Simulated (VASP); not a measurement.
## TiSb2: single point with PBEsol

TiSb2:

```
Ti Sb
1.0
    -3.37382    3.37382    2.94728
     3.37382   -3.37382    2.94728
     3.37382    3.37382   -2.94728
Ti Sb
2 4
Direct
  0.25000 0.25000 0.00000
  0.75000 0.75000 0.00000
  0.65156 0.15156 0.80312
  0.15156 0.34844 0.50000
  0.34844 0.84844 0.19688
  0.84844 0.65156 0.50000
```

| Property | Result |
| --- | --- |
| Program | VASP 6.6.1 |
| Task | single point |
| Functional | PBEsol |
| Potentials or basis | VASP PAW PBE potentials, release 64 (Ti_sv, Sb) |
| Cutoff | 520 eV |
| k mesh | 6 × 6 × 6 |
| Occupations | fermi-dirac, width 0.1 eV |
| Spin | no spin polarisation |

```yaml
Pressure: -5.3 GPa
Largest_force: 0.149 eV/Å
Band_gap_on_the_k_mesh: zero (band 22 reaches 9.59 eV, above the bottom of band 23 at 8.97 eV)
```

Forces on the atoms (eV/Å):
```
Ti   0.000  0.000  0.000
Ti   0.000  0.000  0.000
Sb   0.106  0.106  0.000
Sb  -0.106  0.106  0.000
Sb  -0.106 -0.106  0.000
Sb   0.106 -0.106  0.000
```

Stress tensor (GPa, compression positive):
```
-4.96  0.00  0.00
 0.00 -4.96  0.00
 0.00  0.00 -5.88
```

Levels at points of the mesh, in eV from the Fermi level:
| k point | band 20 | band 21 | band 22 | band 23 | band 24 | band 25 |
| --- | --- | --- | --- | --- | --- | --- |
| (0.00, 0.00, 0.00) | -2.40 | -1.49 | -0.77 | 0.40 | 0.81 | 1.37 |
| (0.50, 0.00, 0.00) | -1.15 | -0.55 | -0.55 | 0.51 | 0.51 | 0.96 |
| (0.50, 0.50, 0.00) | -1.90 | -0.60 | -0.56 | 0.26 | 0.70 | 0.97 |
| (0.50, 0.50, 0.50) | -0.42 | -0.37 | 0.57 | 0.57 | 0.66 | 0.78 |

It took 2.1 min on 1 thread of Oxide Virtual Turin-like Processor (shared host), peak memory 0.28 GiB.

Caveat: the PAW data sets were made with another functional, which shifts forces and pressure a little; spin-orbit coupling is left out, which moves the levels of the heavy elements.
